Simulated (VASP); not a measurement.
# GaN (P1) in VASP: single point with PBEsol

Aim: the single point of GaN with PBEsol.

All numbers are computed with VASP 6.6.1; they aren't measurements. Logs are shortened: lines on timing, memory, paths and dates and some standing lists are left out, and cuts for length are marked.

## (1) The cell of the first run

The typed cell holds 4 atoms: a = 3.249 Å, b = 3.271 Å, c = 5.286 Å, α = 89.75°, β = 90.55°, γ = 119.86°.

## (2) Single point, PBEsol (atoms moved at random and the cell strained at random)

Input file INCAR:

```
SYSTEM = GaN
PREC = Accurate
ENCUT = 520
EDIFF = 1E-6
ISMEAR = 0
SIGMA = 0.02
LREAL = .False.
LASPH = .True.
NELM = 80
ALGO = Normal
ISIF = 2
LWAVE = .False.
LCHARG = .False.
GGA = PS
NBANDS = 26
```

Input file KPOINTS:

```
regular mesh
0
Gamma
  12 12 6
  0 0 0
```

Input file POSCAR:

```
GaN
1.0
    3.2487830532     -0.0024485997     -0.0155819983
   -1.6265120762      2.8377209858      0.0072402071
   -0.0253134000     -0.0010332000      5.2863678000
Ga N
2 2
Direct
    0.3609379201      0.7362028858     -0.0198819202
    0.6182004051      0.3307152856      0.5430971738
    0.3422584852      0.6242150773      0.3224080527
    0.6786031896      0.3088667514      0.9043766938
```

Potentials or basis: VASP PAW PBE potentials, release 64 (Ga_d, N).

Started as:

```bash
$ cat potpaw_PBE.64/Ga_d/POTCAR potpaw_PBE.64/N/POTCAR > POTCAR
$ mpirun -np 1 vasp_std > vasp.out
```

OUTCAR:

```text
SYSTEM = GaN
   PREC = Accurate
   ENCUT = 520
   EDIFF = 1E-6
   ISMEAR = 0
   LREAL = .False.
   LASPH = .True.
   NELM = 80
   ISIF = 2
   GGA = PS

 ion  position               nearest neighbor table
   1  0.361  0.736  0.980-   4 1.68   3 1.84   4 1.98   4 2.15   2 2.86
   2  0.618  0.331  0.543-   4 1.92   3 1.98   3 2.33   1 2.86
   3  0.342  0.624  0.322-   1 1.84   2 1.98   2 2.33
   4  0.679  0.309  0.904-   1 1.68   2 1.92   1 1.98   1 2.15

  LATTYP: Found a triclinic cell.
 ALAT       =     3.2665887730
 B/A-ratio  =     2.3753056030
 C/A-ratio  =     1.0012948775
 COS(alpha) =     0.0015464536
 COS(beta)  =     0.5060647706
 COS(gamma) =     0.6321441543

  Lattice vectors:

 A1 = (   1.6222709770,   2.8352723861,  -0.0083417912)
 A2 = (   4.8963674302,   2.8338569864,  -5.3102915895)
 A3 = (  -1.6265120762,   2.8377209858,   0.0072402071)

Analysis of symmetry for initial positions (statically):
=====================================================================
 Subroutine PRICEL returns:
 Original cell was already a primitive cell.

 Routine SETGRP: Setting up the symmetry group for a
 triclinic supercell.

 Subroutine GETGRP returns: Found  1 space group operations
 (whereof  1 operations were pure point group operations)
 out of a pool of  2 trial point group operations.

The static configuration has the point symmetry C_1 .

Analysis of symmetry for dynamics (positions and initial velocities):
=====================================================================
 Subroutine PRICEL returns:
 Original cell was already a primitive cell.

 Routine SETGRP: Setting up the symmetry group for a
 triclinic supercell.

 Subroutine GETGRP returns: Found  1 space group operations
 (whereof  1 operations were pure point group operations)
 out of a pool of  2 trial point group operations.

The dynamic configuration has the point symmetry C_1 .

 Subroutine INISYM returns: Found  1 space group operations
 (whereof  1 operations are pure point group operations),
 and found     1 'primitive' translations

----------------------------------------------------------------------------------------

                                     Primitive cell

  volume of cell :      48.7136

  direct lattice vectors                    reciprocal lattice vectors
     3.248783053 -0.002448600 -0.015581998     0.307947834  0.176504296  0.001509084
    -1.626512076  2.837720986  0.007240207     0.000266051  0.352547778  0.000070178
    -0.025313400 -0.001033200  5.286367800     0.000907337  0.000037411  0.189170153

  length of vectors
     3.248821343  3.270818605  5.286428506     0.354947759  0.352547885  0.189172333

  position of ions in fractional coordinates (direct lattice)
     0.360937920  0.736202886  0.980118080
     0.618200405  0.330715286  0.543097174
     0.342258485  0.624215077  0.322408053
     0.678603190  0.308866751  0.904376694

  ion indices of the primitive-cell ions
   primitive index   ion index
                 1           1
                 2           2
                 3           3
                 4           4

----------------------------------------------------------------------------------------

 KPOINTS: regular mesh

Automatic generation of k-mesh.
 Grid dimensions read from file:
 generate k-points for:   12   12    6

 Generating k-lattice:

  Cartesian coordinates                     Fractional coordinates (reciprocal lattice)
     0.025662319  0.014708691  0.000125757     0.083333333  0.000000000  0.000000000
     0.000022171  0.029378981  0.000005848     0.000000000  0.083333333 -0.000000000
     0.000151223  0.000006235  0.031528359     0.000000000  0.000000000  0.166666667

  Length of vectors
     0.029578980  0.029378990  0.031528722

  Shift w.r.t. Gamma in fractional coordinates (k-lattice)
     0.000000000  0.000000000  0.000000000

 Subroutine IBZKPT returns following result:
 ===========================================

 Found    436 irreducible k-points:

 Following reciprocal coordinates:
            Coordinates               Weight
  0.000000  0.000000  0.000000      1.000000
  0.083333 -0.000000 -0.000000      2.000000
  0.166667 -0.000000  0.000000      2.000000
  0.250000 -0.000000 -0.000000      2.000000
  0.333333 -0.000000  0.000000      2.000000
  0.416667 -0.000000 -0.000000      2.000000
[... 16 lines left out ...]
  0.250000  0.166667 -0.000000      2.000000
  0.333333  0.166667 -0.000000      2.000000
 [... further k-points ...]
   k-points           NKPTS =    436   k-points in BZ     NKDIM =    436   number of bands    NBANDS=     26
   number of dos      NEDOS =    301   number of ions     NIONS =      4
   total plane-waves  NPLWV =  23040
   dimension x,y,z NGX =    24 NGY =   24 NGZ =   40
   dimension x,y,z NGXF=    48 NGYF=   48 NGZF=   80
   ions per type =               2   2
   NGX,Y,Z   is equivalent  to a cutoff of  12.28, 12.20, 12.58 a.u.
   NGXF,Y,Z  is equivalent  to a cutoff of  24.56, 24.40, 25.16 a.u.
 SYSTEM =  GaN
   PREC   = accura    normal or accurate (medium, high low for compatibility)
   ISTART =      0    job   : 0-new  1-cont  2-samecut
   ICHARG =      2    charge: 1-file 2-atom 10-const
   ISPIN  =      1    spin polarized calculation?
   LNONCOLLINEAR =      F non collinear calculations
   LSORBIT =      F    spin-orbit coupling
   LASPH  =      T    aspherical Exc in radial PAW
   ENCUT  =  520.0 eV  38.22 Ry    6.18 a.u.   6.04  6.08  9.83*2*pi/ulx,y,z
   NELM   =     80;   NELMIN=  2; NELMDL= -5     # of ELM steps
   EDIFF  = 0.1E-05   stopping-criterion for ELM
   LREAL  =      F    real-space projection
   EDIFFG = 0.1E-04   stopping-criterion for IOM
   NSW    =      0    number of steps for IOM
   IBRION =     -1    ionic relax: 0-MD 1-quasi-New 2-CG
   NFREE  =      0    steps in history (QN), initial steepest desc. (CG)
   ISIF   =      2    stress and relaxation
   ISYM   =      2    0-nonsym 1-usesym 2-fastsym
   POTIM  = 0.5000    time-step for ionic-motion
   TEBEG  =    0.0;   TEEND  =   0.0 temperature during run
   PSTRESS=    0.0 pullay stress
   NELECT =      36.0000    total number of electrons
   NUPDOWN=      -1.0000    fix difference up-down
   EMIN   =  10.00;   EMAX   =-10.00  energy-range for DOS
   EFERMI =   0.00;   METHOD = LEGACY
   ISMEAR =     0;   SIGMA  =   0.02  broadening in eV -4-tet -1-fermi 0-gaus
   EFERMI_NEDOS =   21; number of points for ismear=-14 and -15
   IALGO  =     38    algorithm
   IMIX   =      4    mixing-type and parameters
     AMIX     =   0.40;   BMIX     =  1.00
     AMIX_MAG =   1.60;   BMIX_MAG =  1.00
  volume/ion in A,a.u.               =      12.18        82.18
  Fermi-wavevector in a.u.,A,eV,Ry     =   1.480104  2.796991 29.806397  2.190708
  Thomas-Fermi vector in A             =   2.594180
   LORBIT       =      0    0 simple, 1 ext, 2 COOP (PROOUT), +10 PAW based schemes
   GGA     = PS    functional components
   LHFCALC =     F    Hartree Fock is set to
   AEXX    =    0.0000 exact exchange contribution
   IVDW    =     0    specifies the selected vdW correction
   LEPSILON=     F    determine dielectric tensor
   LRPA    =     F    only Hartree local field effects (RPA)
 non-spin polarized calculation
 Gauss-broadening in eV      SIGMA  =   0.02
  energy-cutoff  :      520.00
  volume of cell :       48.71
 maximum number of plane-waves:      1331
   NGX = 13   NGY = 13   NGZ = 19

 number of electron      36.0000009 magnetization

 Free energy of the ion-electron system (eV)
  ---------------------------------------------------
  ext. energy  EPLUGINS =         0.00000000
  ---------------------------------------------------
  free energy    TOTEN  =       -23.55166926 eV

  energy without entropy =      -23.55164376  energy(sigma->0) =      -23.55165651

 E-fermi :   5.7138     XC(G=0): -11.5922

 val. band max:        5.6976848311   @ k =  -0.0000   0.0000   0.1667
 cond. band min:       5.7227020342   @ k =   0.0000   0.0000   0.0000
 fundamental gap:      0.0250172031
 Fermi energy:         5.7138409045

 k-point     1 :       0.0000    0.0000    0.0000
  band No.  band energies     occupation
      1     -12.2715      2.00000
      2     -10.0018      2.00000
      3      -9.4186      2.00000
      4      -9.3536      2.00000
      5      -9.1268      2.00000
      6      -9.0947      2.00000
[... 18 lines left out ...]
     25      15.9601      0.00000
     26      16.7924      0.00000

 k-point     2 :       0.0833   -0.0000   -0.0000
  band No.  band energies     occupation
      1     -12.2204      2.00000
      2      -9.9897      2.00000
      3      -9.4349      2.00000
      4      -9.3149      2.00000
      5      -9.1285      2.00000
      6      -9.1019      2.00000
[... 18 lines left out ...]
     25      15.7822      0.00000
     26      16.9421      0.00000

 k-point     3 :       0.1667   -0.0000    0.0000
  band No.  band energies     occupation
      1     -12.0814      2.00000
      2      -9.9592      2.00000
      3      -9.4442      2.00000
      4      -9.2474      2.00000
      5      -9.1369      2.00000
      6      -9.1091      2.00000
[... 18 lines left out ...]
     25      16.0749      0.00000
     26      16.8571      0.00000

 k-point     4 :       0.2500   -0.0000   -0.0000
  band No.  band energies     occupation
      1     -11.8947      2.00000
      2      -9.9234      2.00000
      3      -9.4306      2.00000
      4      -9.2139      2.00000
      5      -9.1427      2.00000
      6      -9.0957      2.00000
[... 18 lines left out ...]
     25      16.3771      0.00000
     26      17.0144      0.00000
[... 496 lines left out ...]
      1     -11.7661      2.00000
      2      -9.8955      2.00000
      3      -9.3473      2.00000
      4      -9.2156      2.00000
      5      -9.1545      2.00000
      6      -9.0907      2.00000
[... 18 lines left out ...]
     25      15.9483      0.00000
     26      16.8477      0.00000

 k-point    23 :       0.2500    0.1667   -0.0000
  band No.  band energies     occupation
      1     -11.6246      2.00000
      2      -9.8713      2.00000
      3      -9.3329      2.00000
      4      -9.2255      2.00000
      5      -9.1477      2.00000
      6      -9.0840      2.00000
[... 18 lines left out ...]
     25      16.1556      0.00000
     26      17.5650      0.00000

 k-point    24 :       0.3333    0.1667   -0.0000
  band No.  band energies     occupation
      1     -11.5400      2.00000
      2      -9.8578      2.00000
      3      -9.3353      2.00000
      4      -9.2369      2.00000
      5      -9.1449      2.00000
      6      -9.0872      2.00000
[... 18 lines left out ...]
     25      16.5195      0.00000
     26      17.7286      0.00000

 [... further k-points ...]
[... 5 lines left out ...]
  --------------------------------------------------------------------------------------
  -------------------------------------------------------------------------------------
  Total       -2.3834341      4.8921310     -1.1226307      0.7985877     -2.6791467      0.2005183
  in kB      -78.3905288    160.9009195    -36.9230339     26.2653438    -88.1164399      6.5949944
  external PRESSURE =      15.1957856 kB  Pullay stress =       0.0000000 kB

 VOLUME and BASIS-vectors are now :
 -----------------------------------------------------------------------------
  energy-cutoff  :      520.00
  volume of cell :       48.71
      direct lattice vectors                 reciprocal lattice vectors
     3.248783053 -0.002448600 -0.015581998     0.307947834  0.176504296  0.001509084
    -1.626512076  2.837720986  0.007240207     0.000266051  0.352547778  0.000070178
    -0.025313400 -0.001033200  5.286367800     0.000907337  0.000037411  0.189170153

 POSITION                                       TOTAL-FORCE (eV/Angst)
 -----------------------------------------------------------------------------------
     -0.04964      2.08724      5.18097         0.153798     -5.859543      2.773144
      1.45674      0.93640      2.86377         0.769231     -0.249373     -4.779022
      0.08847      1.77018      1.70355        -0.585702      0.268510      5.369106
      1.67937      0.87388      4.77253        -0.337326      5.840406     -3.363228
 -----------------------------------------------------------------------------------
    total drift:                               -0.000256      0.000199      0.000548

  FREE ENERGIE OF THE ION-ELECTRON SYSTEM (eV)
  ---------------------------------------------------
  free  energy   TOTEN  =       -23.5516692591 eV

  energy  without entropy=      -23.5516437634  energy(sigma->0) =      -23.55165651
```

Run time: 7.2 min. Hardware: 1 thread of Intel Xeon Platinum 8259CL at 2.50GHz (Skylake/Cascade Lake), shared host; peak memory 0.52 GiB.

Results:

```
Free energy            : -23.5517 eV
Pressure               : 1.5 GPa
Largest force          : 6.748 eV/Å
Band gap on the k mesh : 0.03 eV (least direct gap 0.36 eV)
```

Forces in eV/Å, atoms in the order of the input:
```
Ga   0.154 -5.860  2.773
Ga   0.769 -0.249 -4.779
N   -0.586  0.269  5.369
N   -0.337  5.840 -3.363
```

Caveat: the cell differs from its parent crystal (atoms moved at random and the cell strained at random); the stress differs along the axes, from -8 to 16 GPa; semilocal functionals underestimate gaps, and a narrow one can read as zero; the PAW data sets were made with another functional, which shifts forces and pressure a little.
